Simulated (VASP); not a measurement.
## TaC: structure and properties in VASP

Aim: relax TaC, then compute properties on the relaxed cell. The steps: full relaxation (PBE + D3(BJ)), density, ELF and potential (PBE + D3(BJ)), band structure (PBE + D3(BJ)), total and projected DOS (PBE + D3(BJ)), zone-centre phonons (PBE + D3(BJ)), volume scan with PBE + D3(BJ) and fit for PBE + D3(BJ). The start is a cell from a database of measured crystal structures.

Method: PBE with D3(BJ); plane waves and PAW (Ta_pv, C), in VASP 6.6.1.

The database entry behind the starting cell differs from later determinations by our own check (0.1 to 0.3 % short, probably kX units), so it need not match the best structure at ambient conditions.

## Step 1: The structure

Before any relaxation, the start is as follows. It takes space group Fm-3m (No. 225, cubic). The conventional cell has a = 4.446 Å, b = 4.446 Å, c = 4.446 Å, α = 90.00°, β = 90.00°, γ = 90.00°. Nearest to Ta lie 6 C at 2.22 Å. C has 6 Ta at 2.22 Å nearest. Farther neighbours are not listed.

As a file:

```cif
data_structure
_symmetry_space_group_name_H-M 'Fm-3m'
_symmetry_Int_Tables_number 225
_cell_length_a 4.4460
_cell_length_b 4.4460
_cell_length_c 4.4460
_cell_angle_alpha 90.000
_cell_angle_beta 90.000
_cell_angle_gamma 90.000
_cell_volume 87.88
loop_
_atom_site_label
_atom_site_type_symbol
_atom_site_symmetry_multiplicity
_atom_site_Wyckoff_symbol
_atom_site_fract_x
_atom_site_fract_y
_atom_site_fract_z
_atom_site_occupancy
Ta1 Ta 4 a 0.00000 0.00000 0.00000 1
C1 C 4 b 0.50000 0.00000 0.00000 1
```

## Step 2: Full relaxation (PBE + D3(BJ))

Properties are meant for the cell that this level of theory prefers, so cell and atoms are relaxed first (ISIF = 3) until forces and stress are small; EDIFFG sets the threshold. PBE, the usual starting point, adds the gradient of the density. A dispersion term adds the long-range attraction that semilocal functionals lack. D3 with Becke-Johnson damping keeps a finite attraction at short range.

Contents of INCAR:

```
SYSTEM = TaC
PREC = Accurate
ENCUT = 520
EDIFF = 1E-06
NELM = 100
ISMEAR = 0
SIGMA = 0.05
LREAL = .FALSE.
ALGO = Normal
GGA = PE
IVDW = 12
NBANDS = 13
LORBIT = 11
LWAVE = .FALSE.
LCHARG = .FALSE.
KPAR = 2
IBRION = 2
NSW = 60
ISIF = 3
EDIFFG = -0.01
```

Contents of POSCAR:

```
TaC
1.0
    0.0000000000      2.2230000000      2.2230000000
    2.2230000000      0.0000000000      2.2230000000
    2.2230000000      2.2230000000      0.0000000000
Ta C
1 1
Direct
    0.0000000000      0.0000000000      0.0000000000
    0.5000000000      0.5000000000      0.5000000000
```

Contents of KPOINTS:

```
Automatic mesh
0
Gamma
9 9 9
0 0 0
```

The projector-augmented-wave data sets are Ta_pv and C (PBE family, release 64).

On the command line:

```sh
$ mpirun -np 2 vasp_std
```

Output:

```text
[banner, memory and clock lines left out]
running    2 mpi-ranks, on    1 nodes
 distrk:  each k-point on    1 cores,    2 groups
 distr:  one band on    1 cores,    1 groups

 POSCAR found type information on POSCAR TaC
 POSCAR found :  2 types and       2 ions
 LDA part: xc-table for (Slater+PW92), standard interpolation
 POSCAR, INCAR and KPOINTS ok, starting setup
 FFT: planning ... GRIDC
 FFT: planning ... GRID_SOFT
 FFT: planning ... GRID
 WAVECAR not read
 entering main loop
       N       E                     dE             d eps       ncg     rms          rms(c)
DAV:   1     0.803130279654E+02    0.80313E+02   -0.78514E+03   910   0.113E+03
DAV:   2    -0.230541568633E+02   -0.10337E+03   -0.98806E+02  1095   0.298E+02
DAV:   3    -0.256577021482E+02   -0.26035E+01   -0.25851E+01  1063   0.436E+01
DAV:   4    -0.256742370313E+02   -0.16535E-01   -0.16526E-01  1025   0.376E+00
DAV:   5    -0.256743496758E+02   -0.11264E-03   -0.11264E-03  1058   0.291E-01    0.250E+01
DAV:   6    -0.222258672028E+02    0.34485E+01   -0.92607E+00  1045   0.270E+01    0.921E+00
DAV:   7    -0.222077027493E+02    0.18164E-01   -0.46103E-01  1045   0.518E+00    0.595E+00
DAV:   8    -0.221852325251E+02    0.22470E-01   -0.10417E-01  1075   0.251E+00    0.124E+00
DAV:   9    -0.221789832404E+02    0.62493E-02   -0.15540E-02  1025   0.816E-01    0.123E-01
DAV:  10    -0.221790243331E+02   -0.41093E-04   -0.79063E-04  1120   0.334E-01    0.475E-02
DAV:  11    -0.221789890174E+02    0.35316E-04   -0.61072E-05  1065   0.807E-02    0.103E-02
DAV:  12    -0.221789879169E+02    0.11005E-05   -0.10401E-05  1080   0.281E-02    0.351E-03
DAV:  13    -0.221789873345E+02    0.58236E-06   -0.22114E-07   490   0.462E-03
   1 F= -.23104614E+02 E0= -.23103731E+02  d E =-.231046E+02
 curvature:   0.00 expect dE= 0.000E+00 dE for cont linesearch  0.000E+00
 trial: gam= 0.00000 g(F)=  0.139E-60 g(S)=  0.556E-03 ort = 0.000E+00 (trialstep = 0.100E+01)
 search vector abs. value=  0.556E-03
 bond charge predicted
       N       E                     dE             d eps       ncg     rms          rms(c)
DAV:   1    -0.221871098119E+02   -0.81219E-02   -0.78539E-02   910   0.354E+00    0.574E-01
DAV:   2    -0.221852105036E+02    0.18993E-02   -0.25346E-03  1065   0.612E-01    0.199E-01
DAV:   3    -0.221847413533E+02    0.46915E-03   -0.79484E-04  1035   0.270E-01    0.404E-02
DAV:   4    -0.221847048361E+02    0.36517E-04   -0.94486E-05  1095   0.110E-01    0.292E-02
DAV:   5    -0.221847038810E+02    0.95519E-06   -0.57362E-06  1207   0.225E-02
   2 F= -.23104225E+02 E0= -.23103354E+02  d E =0.389012E-03
 trial-energy change:    0.000389  1 .order    0.000366   -0.000556    0.001288
 step:   0.2862(harm=  0.3013)  dis= 0.00000  next Energy=   -23.104693 (dE=-0.790E-04)
 bond charge predicted
       N       E                     dE             d eps       ncg     rms          rms(c)
DAV:   1    -0.221820301464E+02    0.26747E-02   -0.39926E-02   910   0.251E+00    0.410E-01
DAV:   2    -0.221810677399E+02    0.96241E-03   -0.12725E-03  1065   0.434E-01    0.143E-01
DAV:   3    -0.221808303584E+02    0.23738E-03   -0.41225E-04  1025   0.198E-01    0.266E-02
DAV:   4    -0.221808168967E+02    0.13462E-04   -0.43429E-05  1115   0.744E-02    0.208E-02
DAV:   5    -0.221808201854E+02   -0.32888E-05   -0.26942E-06  1178   0.154E-02    0.244E-03
DAV:   6    -0.221808201425E+02    0.42890E-07   -0.13234E-07   475   0.322E-03
   3 F= -.23104694E+02 E0= -.23103815E+02  d E =-.802168E-04
 curvature:  -0.15 expect dE=-0.799E-07 dE for cont linesearch -0.799E-07
 trial: gam=-0.02995 g(F)=  0.917E-60 g(S)=  0.531E-06 ort = 0.172E-04 (trialstep = 0.857E+00)
 search vector abs. value=  0.607E-09
 reached required accuracy - stopping structural energy minimisation
```

Wall time 7 s (2 MPI ranks of AMD EPYC 9R14 (Zen 4), shared host); peak memory 0.25 GiB; 13 s of CPU time.

Lines that name or quote the potential files are left out of all logs, and their timing lines are given in words.

OUTCAR, selected parts (step 2):

```text
ion  position               nearest neighbor table
   1  0.000  0.000  0.000-   2 2.22   2 2.22   2 2.22   2 2.22   2 2.22   2 2.22
   2  0.500  0.500  0.500-   1 2.22   1 2.22   1 2.22   1 2.22   1 2.22   1 2.22

  LATTYP: Found a face centered cubic cell.
 ALAT       =     4.4460000000

 Subroutine GETGRP returns: Found 48 space group operations
 (whereof 48 operations were pure point group operations)

The static configuration has the point symmetry O_h .

 Found     35 irreducible k-points:

   k-points           NKPTS =     35   k-points in BZ     NKDIM =     35   number of bands    NBANDS=     13

   dimension x,y,z NGX =    24 NGY =   24 NGZ =   24
   dimension x,y,z NGXF=    48 NGYF=   48 NGZF=   48

   ENCUT  =  520.0 eV  38.22 Ry    6.18 a.u.   5.85  5.85  5.85*2*pi/ulx,y,z

   NELECT =      15.0000    total number of electrons

 k-points in reciprocal lattice and weights: Automatic mesh
   0.00000000  0.00000000  0.00000000       0.001
   0.11111111  0.00000000  0.00000000       0.011
   0.22222222  0.00000000  0.00000000       0.011
   0.33333333  0.00000000  0.00000000       0.011
   0.44444444  0.00000000  0.00000000       0.011
   0.11111111  0.11111111  0.00000000       0.008
   0.22222222  0.11111111  0.00000000       0.033
   0.33333333  0.11111111  0.00000000       0.033
   0.44444444  0.11111111  0.00000000       0.033
[...]
-0.33333333  0.44444444  0.11111111       0.033
  -0.33333333  0.44444444  0.22222222       0.033

 Edisp (eV)   -0.91952

 average (electrostatic) potential at core
       1 -35.2307       2 -46.5921

 E-fermi :   8.3992

 k-point     1 :       0.0000    0.0000    0.0000
  band No.  band energies     occupation
    ...
      6       7.0874      2.00000
      7       7.0874      2.00000
      8       7.9849      2.00000
      9       7.9849      2.00000
     10       7.9849      2.00000
     11       9.0888      0.00000
     12       9.0888      0.00000
     13      15.0843      0.00000

 k-point     2 :       0.1111    0.0000    0.0000
  band No.  band energies     occupation
    ...
      5       5.7056      2.00000
      6       6.1802      2.00000
      7       6.1802      2.00000
      8       7.6873      2.00000
      9       7.6873      2.00000
     10       8.6726      0.00000
     11      10.9860      0.00000
     12      10.9860      0.00000
     13      15.7232      0.00000

 k-point     3 :       0.2222    0.0000    0.0000
  band No.  band energies     occupation
    ...
      3     -26.6750      2.00000
      4      -5.0889      2.00000
      5       3.6978      2.00000
      6       4.6491      2.00000
      7       4.6491      2.00000
      8       8.5624      0.00000
      9       8.5624      0.00000
     10       9.2998      0.00000
     11      13.5999      0.00000
     12      13.5999      0.00000
    ...

 Edisp (eV)   -0.92387

  Total       0.00271     0.00271     0.00271     0.00000    -0.00000     0.00000
  in kB       0.19710     0.19710     0.19710     0.00000    -0.00000     0.00000
  external pressure =        0.20 kB  Pullay stress =        0.00 kB

  energy-cutoff  :      520.00
  volume of cell :       22.01
      direct lattice vectors                 reciprocal lattice vectors
     0.000000000  2.224344805  2.224344805    -0.224785294  0.224785294  0.224785294
     2.224344805  0.000000000  2.224344805     0.224785294 -0.224785294  0.224785294
     2.224344805  2.224344805  0.000000000     0.224785294  0.224785294 -0.224785294

 POSITION                                       TOTAL-FORCE (eV/Angst)
 -----------------------------------------------------------------------------------
      0.00000      0.00000      0.00000         0.000000      0.000000      0.000000
      2.22434      2.22434      2.22434        -0.000000      0.000000     -0.000000
 -----------------------------------------------------------------------------------
    total drift:                                0.000000     -0.000000     -0.000000

  FREE ENERGIE OF THE ION-ELECTRON SYSTEM (eV)
  ---------------------------------------------------
  free  energy   TOTEN  =       -23.1046940166 eV

  energy  without entropy=      -23.1029359184  energy(sigma->0) =      -23.10381497

 reached required accuracy - stopping structural energy minimisation

 total charge
# of ion       s       p       d       tot
------------------------------------------
    1        0.304   6.278   2.384   8.967
    2        0.865   1.593   0.000   2.458
--------------------------------------------------
tot          1.169   7.872   2.384  11.425

[... 3 further parts left out ...]
```

CONTCAR:

```
TaC
   1.00000000000000
     0.0000000000000000    2.2243448052680557    2.2243448052680557
     2.2243448052680557    0.0000000000000000    2.2243448052680557
     2.2243448052680557    2.2243448052680557    0.0000000000000000
  Ta              C
     1     1
Direct
     0.0000000000000000    0.0000000000000000    0.0000000000000000
     0.5000000000000000    0.5000000000000000    0.5000000000000000
```

This run has no spin polarisation. Its electron count is odd, so without a moment it is a metal by construction. The k-mesh is coarse for a metal. Dispersion corrections of this kind ignore metallic screening and tend to overbind metals. The run keeps the 48 symmetry operations of its start, so it cannot find a distortion of lower symmetry.

Little changed from the start: no atom moved by 0.005 Å and no cell edge by 0.1 %.

Numbers from this step:

- electrons: 15
- bands: 13
- irreducible k-points: 35
- symmetry operations: 48
- free energy (TOTEN): -23.10 eV
- energy at zero smearing: -23.10 eV
- Fermi energy: 8.399 eV
- pressure: 0.01971 GPa
- metallic: yes
- SCF cycles over all ionic steps: 24

It ends with forces that vanish by symmetry and a pressure of 0.02 GPa. The volume lies +0.2 % from that of the database's start.

(Part 1 of 4 ends here.)

[Lines on the potential files, build, host, timing and source positions are cut from VASP's logs without a mark.]

[Logs are printed without paths, hosts, clocks, repeated set-up lines and the standing remarks that a program may print on its own settings, such as how far it seeks lower states.]

[Hosts, paths, dates, database ids (printed as entryN), source tags and the programs' standing remarks are cut or masked in the printed files.]

[A measured line is paired with the nearest computed mode of its activity, which favours agreement.]

[In band tables of VASP the shares of atoms and orbitals are scaled to a sum of 1 inside the atoms' spheres.]
